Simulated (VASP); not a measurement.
# Shielding tensors and field gradients of MgH2O2

Wanted: the shieldings and field gradients at the nuclei of MgH2O2. The cell has space group C2, a computed entry that need not be the common form of this compound. The start is a computed cell from the Materials Project.

Program: VASP 6.6.1. Level of theory: LDA; plane waves and PAW (Mg, O, H), in the first sound run; inputs show where later runs differ. Results are calculated unless marked as measured.

**1. Set-up**

It takes space group C2 (No. 5, monoclinic). The conventional cell has a = 5.515 Å, b = 3.170 Å, c = 4.890 Å, α = 90.00°, β = 94.95°, γ = 90.00°. Nearest to Mg lie 6 O at 2.10 to 2.13 Å. O has 1 H at 0.97 Å and 3 Mg at 2.10 to 2.13 Å nearest. H has 1 O at 0.97 Å nearest. Farther neighbours and most contacts between anions are not listed.

**2. Relaxation**

The atoms are relaxed first inside the given cell, which is kept (ISIF = 2), since values at the nuclei depend on the positions.

Contents of INCAR:

```
SYSTEM = MgH2O2
PREC = Accurate
ENCUT = 520
EDIFF = 1E-06
NELM = 100
ISMEAR = 0
SIGMA = 0.05
LREAL = .FALSE.
ALGO = Normal
GGA = CA
NBANDS = 14
LWAVE = .FALSE.
LCHARG = .FALSE.
KPAR = 4
IBRION = 2
NSW = 60
ISIF = 2
EDIFFG = -0.01
```

Contents of POSCAR:

```
MgH2O2
1.0
    2.7576850000     -1.5851170000      0.0000000000
    2.7576850000      1.5851170000      0.0000000000
   -0.4219570000      0.0000000000      4.8720830000
Mg O H
1 2 2
Direct
    0.9695250000      0.0304750000      0.0000000000
    0.6586600000      0.7161380000      0.2153580000
    0.2838620000      0.3413400000      0.7846420000
    0.5875760000      0.8070080000      0.4075290000
    0.1929920000      0.4124240000      0.5924710000
```

Contents of KPOINTS:

```
Automatic mesh
0
Gamma
7 7 4
0 0 0
```

Potentials, in the order of the species: Mg, O and H (PBE family, release 64).

Run with:

```
mpirun -np 4 vasp_std
```

Log:

```text
[banner, memory and clock lines left out]
running    4 mpi-ranks, on    1 nodes
 distrk:  each k-point on    1 cores,    4 groups
 distr:  one band on    1 cores,    1 groups

 POSCAR found type information on POSCAR MgO H
 POSCAR found :  3 types and       5 ions
|                                                                             |
|               ----> ADVICE to this user running VASP <----                  |
|                                                                             |
|     You enforced a specific xc type in the INCAR file but a different       |
|     [... a line on the potential file left out ...]
|     I HOPE YOU KNOW WHAT YOU ARE DOING!                                     |
|                                                                             |

 LDA part: xc-table for (Slater(with rela. corr.)+CA(PZ))
 , standard interpolation
 POSCAR, INCAR and KPOINTS ok, starting setup
 FFT: planning ... GRIDC
 FFT: planning ... GRID_SOFT
 FFT: planning ... GRID
 WAVECAR not read
 entering main loop
       N       E                     dE             d eps       ncg     rms          rms(c)
DAV:   1     0.528507534061E+02    0.52851E+02   -0.81984E+03  1776   0.102E+03
DAV:   2    -0.284836788362E+02   -0.81334E+02   -0.74249E+02  2216   0.213E+02
DAV:   3    -0.321134967808E+02   -0.36298E+01   -0.36175E+01  2142   0.474E+01
DAV:   4    -0.321315690709E+02   -0.18072E-01   -0.18071E-01  1938   0.390E+00
DAV:   5    -0.321316790993E+02   -0.11003E-03   -0.11003E-03  2028   0.294E-01    0.103E+01
DAV:   6    -0.289236844332E+02    0.32080E+01   -0.88441E+00  1884   0.251E+01    0.364E+00
DAV:   7    -0.288354079217E+02    0.88277E-01   -0.21524E-01  1782   0.394E+00    0.224E+00
DAV:   8    -0.287752744797E+02    0.60133E-01   -0.92584E-02  2124   0.323E+00    0.394E-01
DAV:   9    -0.287734737731E+02    0.18007E-02   -0.60355E-03  1938   0.714E-01    0.933E-02
DAV:  10    -0.287736353809E+02   -0.16161E-03   -0.31308E-04  1890   0.170E-01    0.242E-02
DAV:  11    -0.287736278769E+02    0.75040E-05   -0.35586E-05  1908   0.536E-02    0.864E-03
DAV:  12    -0.287736279520E+02   -0.75045E-07   -0.43010E-06  2094   0.201E-02
   1 F= -.28773628E+02 E0= -.28773628E+02  d E =-.287736E+02
 curvature:   0.00 expect dE= 0.000E+00 dE for cont linesearch  0.000E+00
 trial: gam= 0.00000 g(F)=  0.518E-01 g(S)=  0.000E+00 ort = 0.000E+00 (trialstep = 0.100E+01)
 search vector abs. value=  0.518E-01
 bond charge predicted
       N       E                     dE             d eps       ncg     rms          rms(c)
DAV:   1    -0.287132623378E+02    0.60366E-01   -0.99939E+00  1680   0.277E+01    0.762E-01
DAV:   2    -0.287200204934E+02   -0.67582E-02   -0.22583E-01  2196   0.410E+00    0.422E-01
DAV:   3    -0.287166967874E+02    0.33237E-02   -0.34291E-03  2034   0.655E-01    0.227E-01
DAV:   4    -0.287160099768E+02    0.68681E-03   -0.29987E-03  2112   0.538E-01    0.445E-02
DAV:   5    -0.287160359200E+02   -0.25943E-04   -0.49919E-04  1806   0.187E-01    0.181E-02
DAV:   6    -0.287160332528E+02    0.26672E-05   -0.10958E-05  1920   0.363E-02    0.789E-03
DAV:   7    -0.287160329146E+02    0.33820E-06   -0.11910E-06  1296   0.130E-02
   2 F= -.28716033E+02 E0= -.28716033E+02  d E =0.575950E-01
[... from here on, the cycles between the ionic steps are left out ...]
   3 F= -.28779261E+02 E0= -.28779261E+02  d E =-.563297E-02
   4 F= -.28781355E+02 E0= -.28781355E+02  d E =-.209360E-02
   5 F= -.28786328E+02 E0= -.28786328E+02  d E =-.706674E-02
   6 F= -.28790351E+02 E0= -.28790351E+02  d E =-.110905E-01
   7 F= -.28791586E+02 E0= -.28791586E+02  d E =-.123410E-02
   8 F= -.28791634E+02 E0= -.28791634E+02  d E =-.128286E-02
   9 F= -.28793013E+02 E0= -.28793013E+02  d E =-.137900E-02
  10 F= -.28796785E+02 E0= -.28796785E+02  d E =-.515061E-02
  11 F= -.28802273E+02 E0= -.28802273E+02  d E =-.106385E-01
  12 F= -.28799717E+02 E0= -.28799717E+02  d E =-.808244E-02
  13 F= -.28803866E+02 E0= -.28803866E+02  d E =-.122321E-01
  14 F= -.28804990E+02 E0= -.28804990E+02  d E =-.112327E-02
  15 F= -.28806205E+02 E0= -.28806205E+02  d E =-.233872E-02
  16 F= -.28806218E+02 E0= -.28806218E+02  d E =-.235183E-02
  17 F= -.28806675E+02 E0= -.28806675E+02  d E =-.457086E-03
  18 F= -.28807299E+02 E0= -.28807299E+02  d E =-.108034E-02
  19 F= -.28806857E+02 E0= -.28806857E+02  d E =-.638422E-03
  20 F= -.28807427E+02 E0= -.28807427E+02  d E =-.120836E-02
  21 F= -.28807656E+02 E0= -.28807656E+02  d E =-.229516E-03
  22 F= -.28807913E+02 E0= -.28807913E+02  d E =-.485891E-03
  23 F= -.28808082E+02 E0= -.28808082E+02  d E =-.169250E-03
  24 F= -.28808143E+02 E0= -.28808143E+02  d E =-.230627E-03
  25 F= -.28808170E+02 E0= -.28808170E+02  d E =-.271715E-04
  26 F= -.28808222E+02 E0= -.28808222E+02  d E =-.792233E-04
  27 F= -.28808199E+02 E0= -.28808199E+02  d E =-.561471E-04
  28 F= -.28808233E+02 E0= -.28808233E+02  d E =-.901724E-04
  29 F= -.28808266E+02 E0= -.28808266E+02  d E =-.327812E-04
  30 F= -.28808270E+02 E0= -.28808270E+02  d E =-.367622E-04
  31 F= -.28808305E+02 E0= -.28808305E+02  d E =-.353243E-04
  32 F= -.28808337E+02 E0= -.28808337E+02  d E =-.667781E-04
  33 F= -.28808346E+02 E0= -.28808346E+02  d E =-.904738E-05
  34 F= -.28808347E+02 E0= -.28808347E+02  d E =-.102871E-04
 curvature:  -0.68 expect dE=-0.126E-04 dE for cont linesearch -0.696E-09
 trial: gam= 0.30584 g(F)=  0.185E-04 g(S)=  0.000E+00 ort = 0.409E-06 (trialstep = 0.525E+00)
 search vector abs. value=  0.341E-04
 bond charge predicted
       N       E                     dE             d eps       ncg     rms          rms(c)
DAV:   1    -0.288083540245E+02   -0.67627E-05   -0.60402E-04  1680   0.212E-01    0.435E-03
DAV:   2    -0.288083549316E+02   -0.90709E-06   -0.11015E-05  2172   0.281E-02    0.223E-03
DAV:   3    -0.288083548626E+02    0.68972E-07   -0.71207E-08   924   0.316E-03
  35 F= -.28808355E+02 E0= -.28808355E+02  d E =-.769840E-05
 trial-energy change:   -0.000008  1 .order   -0.000008   -0.000010   -0.000006
 step:   1.2277(harm=  1.2277)  dis= 0.00114  next Energy=   -28.808359 (dE=-0.115E-04)
 reached required accuracy - stopping structural energy minimisation
```

The job ended after 44 s (4 MPI ranks of Intel Xeon 6975P-C (Granite Rapids), shared host; peak memory 0.64 GiB).

Lines that name or quote the potential files are left out of all logs, and their timing lines are given in words.

OUTCAR, selected parts (step 2):

```text
ion  position               nearest neighbor table
   1  0.970  0.030  0.000-   2 2.10   3 2.10   2 2.12   3 2.12   3 2.13   2 2.13
   2  0.659  0.716  0.215-   4 0.97   1 2.10   1 2.12   1 2.13
   3  0.284  0.341  0.785-   5 0.97   1 2.10   1 2.12   1 2.13
   4  0.588  0.807  0.408-   2 0.97
   5  0.193  0.412  0.592-   3 0.97

  LATTYP: Found a base centered monoclinic cell.
 ALAT       =     5.5153700000
 B/A-ratio  =     0.5747998774
 C/A-ratio  =     0.8866714474
 COS(beta)  =    -0.0862841092

 Subroutine GETGRP returns: Found  2 space group operations
 (whereof  2 operations were pure point group operations)

The static configuration has the point symmetry C_2 .

 Found     60 irreducible k-points:

   k-points           NKPTS =     60   k-points in BZ     NKDIM =     60   number of bands    NBANDS=     14

   dimension x,y,z NGX =    24 NGY =   24 NGZ =   36
   dimension x,y,z NGXF=    48 NGYF=   48 NGZF=   72

   ENCUT  =  520.0 eV  38.22 Ry    6.18 a.u.   5.91  5.91  9.09*2*pi/ulx,y,z

   NELECT =      16.0000    total number of electrons

 k-points in reciprocal lattice and weights: Automatic mesh
   0.00000000  0.00000000  0.00000000       0.005
   0.14285714  0.00000000  0.00000000       0.020
   0.28571429  0.00000000  0.00000000       0.020
   0.42857143  0.00000000  0.00000000       0.020
   0.14285714  0.14285714  0.00000000       0.010
   0.28571429  0.14285714  0.00000000       0.020
   0.42857143  0.14285714 -0.00000000       0.020
  -0.42857143  0.14285714  0.00000000       0.020
  -0.28571429  0.14285714  0.00000000       0.020
[...]
0.42857143  0.42857143  0.50000000       0.010
  -0.42857143  0.42857143  0.50000000       0.010

 average (electrostatic) potential at core
       1 -37.0926       2 -73.0969       3 -73.0969       4 -37.0568       5 -37.0568

 E-fermi :  -0.0464

 k-point     1 :       0.0000    0.0000    0.0000
  band No.  band energies     occupation
    ...
      4      -3.4491      2.00000
      5      -1.0381      2.00000
      6      -0.9505      2.00000
      7      -0.3532      2.00000
      8      -0.2921      2.00000
      9       3.4584      0.00000
     10       7.8715      0.00000
     11      11.2398      0.00000
     12      14.3082      0.00000
     13      15.8911      0.00000
    ...

 k-point     2 :       0.1429    0.0000    0.0000
  band No.  band energies     occupation
    ...
      4      -3.5912      2.00000
      5      -1.4775      2.00000
      6      -1.0956      2.00000
      7      -0.9780      2.00000
      8      -0.3774      2.00000
      9       4.2475      0.00000
     10       8.5071      0.00000
     11      11.3334      0.00000
     12      13.1382      0.00000
     13      14.6186      0.00000
    ...

 k-point     3 :       0.2857    0.0000    0.0000
  band No.  band energies     occupation
    ...
      4      -4.0092      2.00000
      5      -2.4812      2.00000
      6      -1.9019      2.00000
      7      -1.3473      2.00000
      8      -0.4884      2.00000
      9       5.6715      0.00000
     10       9.5594      0.00000
     11      10.8265      0.00000
     12      11.7900      0.00000
     13      13.3045      0.00000
    ...

  Total       -1.6089379     -1.5219868     -1.3035703      0.0000000      0.0000000      0.2797221
  in kB      -60.5200423    -57.2493837    -49.0336697      0.0000000      0.0000000     10.5217179
  external PRESSURE =     -55.6010319 kB  Pullay stress =       0.0000000 kB

  energy-cutoff  :      520.00
  volume of cell :       42.59
      direct lattice vectors                 reciprocal lattice vectors
     2.757685000 -1.585117000  0.000000000     0.181311499 -0.315434129  0.015702864
     2.757685000  1.585117000  0.000000000     0.181311499  0.315434129  0.015702864
    -0.421957000  0.000000000  4.872083000     0.000000000  0.000000000  0.205251019

 POSITION                                       TOTAL-FORCE (eV/Angst)
 -----------------------------------------------------------------------------------
      2.75768     -1.38992      0.00000         0.000000      0.006465      0.000000
      3.67599      0.19638      1.02560        -0.000532     -0.004255      0.001703
      1.41742      0.19638      3.84649         0.000532     -0.004255     -0.001703
      3.60030      0.19326      2.00106         0.005357      0.001023      0.003484
      1.49311      0.19326      2.87102        -0.005357      0.001023     -0.003484
 -----------------------------------------------------------------------------------
    total drift:                                0.000000     -0.000505      0.000000

  FREE ENERGIE OF THE ION-ELECTRON SYSTEM (eV)
  ---------------------------------------------------
  free  energy   TOTEN  =       -28.8083548626 eV

  energy  without entropy=      -28.8083548626  energy(sigma->0) =      -28.80835486

 reached required accuracy - stopping structural energy minimisation

[... 3 further parts left out ...]
```

The PAW data sets were made with PBE, though LDA sets exist; this is a small mismatch. The run keeps the 2 symmetry operations of its start, so it cannot find a distortion of lower symmetry.

Step by step (22 of 35):

```csv
step,energy less that of the first step (eV),largest force (eV/Å)
1,0.0000,0.5961
3,-0.0056,0.1300
4,-0.0077,0.1214
6,-0.0167,0.2378
7,-0.0180,0.1594
9,-0.0194,0.1879
11,-0.0286,0.1394
12,-0.0261,0.5632
14,-0.0314,0.1667
16,-0.0326,0.1072
17,-0.0330,0.0961
19,-0.0332,0.1597
20,-0.0338,0.0842
22,-0.0343,0.0979
24,-0.0345,0.0347
25,-0.0345,0.0285
27,-0.0346,0.0518
29,-0.0346,0.0209
30,-0.0346,0.0253
32,-0.0347,0.0153
33,-0.0347,0.0165
35,-0.0347,0.0065
```

The atoms that moved most (Å):

```csv
atom,dx,dy,dz,length
H5,0.074,-0.155,-0.016,0.172
H4,-0.074,-0.155,0.016,0.172
O3,0.024,0.105,0.024,0.111
O2,-0.024,0.105,-0.024,0.111
Mg1,0.000,0.099,0.000,0.099
```

Final coordinates:

```
Mg O H
1.0
     2.75768   -1.58512    0.00000
     2.75768    1.58512    0.00000
    -0.42196    0.00000    4.87208
Mg O H
1 2 2
Direct
  0.93843 0.06157 0.00000
  0.62066 0.74455 0.21050
  0.25545 0.37934 0.78949
  0.62324 0.74516 0.41072
  0.25484 0.37676 0.58928
```

Numbers from this step:

- free energy (TOTEN): -28.81 eV
- Fermi energy: -0.0464 eV
- pressure: -5.560 GPa

At LDA, with these data sets, the largest force is down to 0.0065 eV/Å.

**3. Ground state**

A ground-state run shows first whether the cell has a gap, which the next steps need; its size sets how fine their mesh has to be.

Contents of INCAR:

```
SYSTEM = MgH2O2
PREC = Accurate
ENCUT = 520
EDIFF = 1E-07
NELM = 100
ISMEAR = 0
SIGMA = 0.01
LREAL = .FALSE.
ALGO = Normal
GGA = CA
NBANDS = 14
LORBIT = 11
LWAVE = .FALSE.
LCHARG = .FALSE.
KPAR = 4
```

Contents of POSCAR:

```
MgH2O2
1.0
    2.7576850000     -1.5851170000      0.0000000000
    2.7576850000      1.5851170000      0.0000000000
   -0.4219570000      0.0000000000      4.8720830000
Mg O H
1 2 2
Direct
    0.9384290747      0.0615709253      0.0000000000
    0.6206586588      0.7445501558      0.2105050004
    0.2554498442      0.3793413412      0.7894949996
    0.6232371004      0.7451596780      0.4107205689
    0.2548403220      0.3767628996      0.5892794311
```

KPOINTS is that of step 2.

Run with:

```
mpirun -np 4 vasp_std
```

Log:

```text
[banner, memory and clock lines left out]
running    4 mpi-ranks, on    1 nodes
 distrk:  each k-point on    1 cores,    4 groups
 distr:  one band on    1 cores,    1 groups

 POSCAR found type information on POSCAR MgO H
 POSCAR found :  3 types and       5 ions
 [... a notice as in an earlier step ...]

 LDA part: xc-table for (Slater(with rela. corr.)+CA(PZ))
 , standard interpolation
 POSCAR, INCAR and KPOINTS ok, starting setup
 FFT: planning ... GRIDC
 FFT: planning ... GRID_SOFT
 FFT: planning ... GRID
 WAVECAR not read
 entering main loop
       N       E                     dE             d eps       ncg     rms          rms(c)
DAV:   1     0.548975691878E+02    0.54898E+02   -0.80726E+03  1744   0.102E+03
DAV:   2    -0.283662623392E+02   -0.83264E+02   -0.76433E+02  2176   0.216E+02
DAV:   3    -0.322107785249E+02   -0.38445E+01   -0.38310E+01  2124   0.490E+01
DAV:   4    -0.322303299651E+02   -0.19551E-01   -0.19550E-01  1908   0.404E+00
DAV:   5    -0.322304494523E+02   -0.11949E-03   -0.11949E-03  2064   0.306E-01    0.103E+01
DAV:   6    -0.289715417563E+02    0.32589E+01   -0.89288E+00  1842   0.252E+01    0.368E+00
DAV:   7    -0.288736187067E+02    0.97923E-01   -0.19195E-01  1818   0.403E+00    0.225E+00
DAV:   8    -0.288096931733E+02    0.63926E-01   -0.93581E-02  2004   0.324E+00    0.370E-01
DAV:   9    -0.288081977099E+02    0.14955E-02   -0.55051E-03  1914   0.682E-01    0.933E-02
DAV:  10    -0.288083628824E+02   -0.16517E-03   -0.33268E-04  1878   0.177E-01    0.242E-02
DAV:  11    -0.288083537879E+02    0.90945E-05   -0.49174E-05  1860   0.633E-02    0.110E-02
DAV:  12    -0.288083548635E+02   -0.10756E-05   -0.46582E-06  2004   0.204E-02    0.321E-03
DAV:  13    -0.288083548412E+02    0.22334E-07   -0.75736E-07  2052   0.804E-03
   1 F= -.28808355E+02 E0= -.28808355E+02  d E =-.116554E-11
```

Wall time 3.6 s (4 MPI ranks); peak memory 0.61 GiB; 12 s of CPU time.

From OUTCAR (step 3):

```text
The static configuration has the point symmetry C_2 .

 Found     60 irreducible k-points:

   NELECT =      16.0000    total number of electrons

 E-fermi :  -0.2508

 k-point     1 :       0.0000    0.0000    0.0000
  band No.  band energies     occupation
    ...
      4      -3.4491      2.00000
      5      -1.0381      2.00000
      6      -0.9505      2.00000
      7      -0.3532      2.00000
      8      -0.2921      2.00000
      9       3.4583      0.00000
     10       7.8715      0.00000
     11      11.2398      0.00000
     12      14.3081      0.00000
     13      15.8910      0.00000
    ...

 k-point     2 :       0.1429    0.0000    0.0000
  band No.  band energies     occupation
    ...
      4      -3.5912      2.00000
      5      -1.4776      2.00000
      6      -1.0956      2.00000
      7      -0.9780      2.00000
      8      -0.3774      2.00000
      9       4.2474      0.00000
     10       8.5071      0.00000
     11      11.3334      0.00000
     12      13.1381      0.00000
     13      14.6186      0.00000
    ...

  Total       -1.6110914     -1.5244091     -1.3049871      0.0000000      0.0000000      0.2794610
  in kB      -60.6010444    -57.3404967    -49.0869628      0.0000000      0.0000000     10.5118981
  external PRESSURE =     -55.6761680 kB  Pullay stress =       0.0000000 kB

 POSITION                                       TOTAL-FORCE (eV/Angst)
 -----------------------------------------------------------------------------------
      2.75768     -1.38992      0.00000        -0.000000      0.006320      0.000000
      3.67599      0.19638      1.02560        -0.000621     -0.004078      0.001929
      1.41742      0.19638      3.84649         0.000621     -0.004078     -0.001929
      3.60030      0.19326      2.00106         0.005387      0.000918      0.003516
      1.49311      0.19326      2.87102        -0.005387      0.000918     -0.003516
 -----------------------------------------------------------------------------------
    total drift:                               -0.000000     -0.000065      0.000000

  FREE ENERGIE OF THE ION-ELECTRON SYSTEM (eV)
  ---------------------------------------------------
  free  energy   TOTEN  =       -28.8083548412 eV

  energy  without entropy=      -28.8083548412  energy(sigma->0) =      -28.80835484

 total charge
# of ion       s       p       d       tot
------------------------------------------
    1        0.139   0.164   0.070   0.373
    2        1.538   3.580   0.000   5.118
    3        1.538   3.580   0.000   5.118
    4        0.604   0.120   0.000   0.724
    5        0.604   0.120   0.000   0.724
--------------------------------------------------
tot          4.423   7.565   0.070  12.058

[... 7 parts as in an earlier step ...]

[... 6 further parts left out ...]
```

The gap is read on the k-mesh alone, so it is an upper bound where the band edges lie off the mesh.

A gap read on the k-mesh alone can miss the band edges.

This step gave:

```
Fermi energy                   : -0.2508 eV
pressure                       : -5.568 GPa
gap on the k-mesh              : 3.750 eV
least direct gap on the k-mesh : 3.750 eV
```

The cell has a gap of 3.75 eV on this mesh and a pressure of -5.6 GPa, which holds the misfit of the given cell and coordinates with this functional, and any error of cutoff, mesh and data sets.

(Part 1 of 3 ends here.)

[Lines on the potential files, build, host, timing and source positions are cut from VASP's logs without a mark.]

[Logs are printed without paths, hosts, clocks, repeated set-up lines and the standing remarks that a program may print on its own settings, such as how far it seeks lower states.]

[Hosts, paths, dates, database ids (printed as entryN), source tags and the programs' standing remarks are cut or masked in the printed files.]
